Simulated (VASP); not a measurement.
Energy against volume of Fe (bcc). Calculation: revTPSS meta-GGA, VASP's PBE PAW potentials (set 64) (plane waves; VASP).

```json
[
 {"V (Å³/atom)": "10.277", "E (eV/atom)": "-5.80241"},
 {"V (Å³/atom)": "10.605", "E (eV/atom)": "-5.82607"},
 {"V (Å³/atom)": "10.933", "E (eV/atom)": "-5.83347"},
 {"V (Å³/atom)": "11.261", "E (eV/atom)": "-5.82568"},
 {"V (Å³/atom)": "11.588", "E (eV/atom)": "-5.80646"}
]
```

**Question.** Fit a third-order Birch-Murnaghan equation of state.

**Answer.** 
```yaml
volume_per_atom: 10.92 Å³/atom
bulk_modulus: 234 GPa
pressure_derivative_of_the_bulk_modulus: 4.50
lattice_constant_a: 279.5 pm
```

Measured: bulk modulus 174 GPa at 0 K (computed value off by +34.3 %), as given by H. Levämäki et al., Physical Review B (2014), arXiv:1402.3671 [corrected for temperature and zero-point phonon effects]; a 2.853 Å at 0 K (computed value off by -2.0 %), as given by Daniel Mejia-Rodriguez et al., Physical Review B (2018), arXiv:1807.09216 [static lattice: zero-point anharmonic expansion removed].

The compound is Fe in the bcc structure. It was relaxed first, which changed the volume by -8 %.
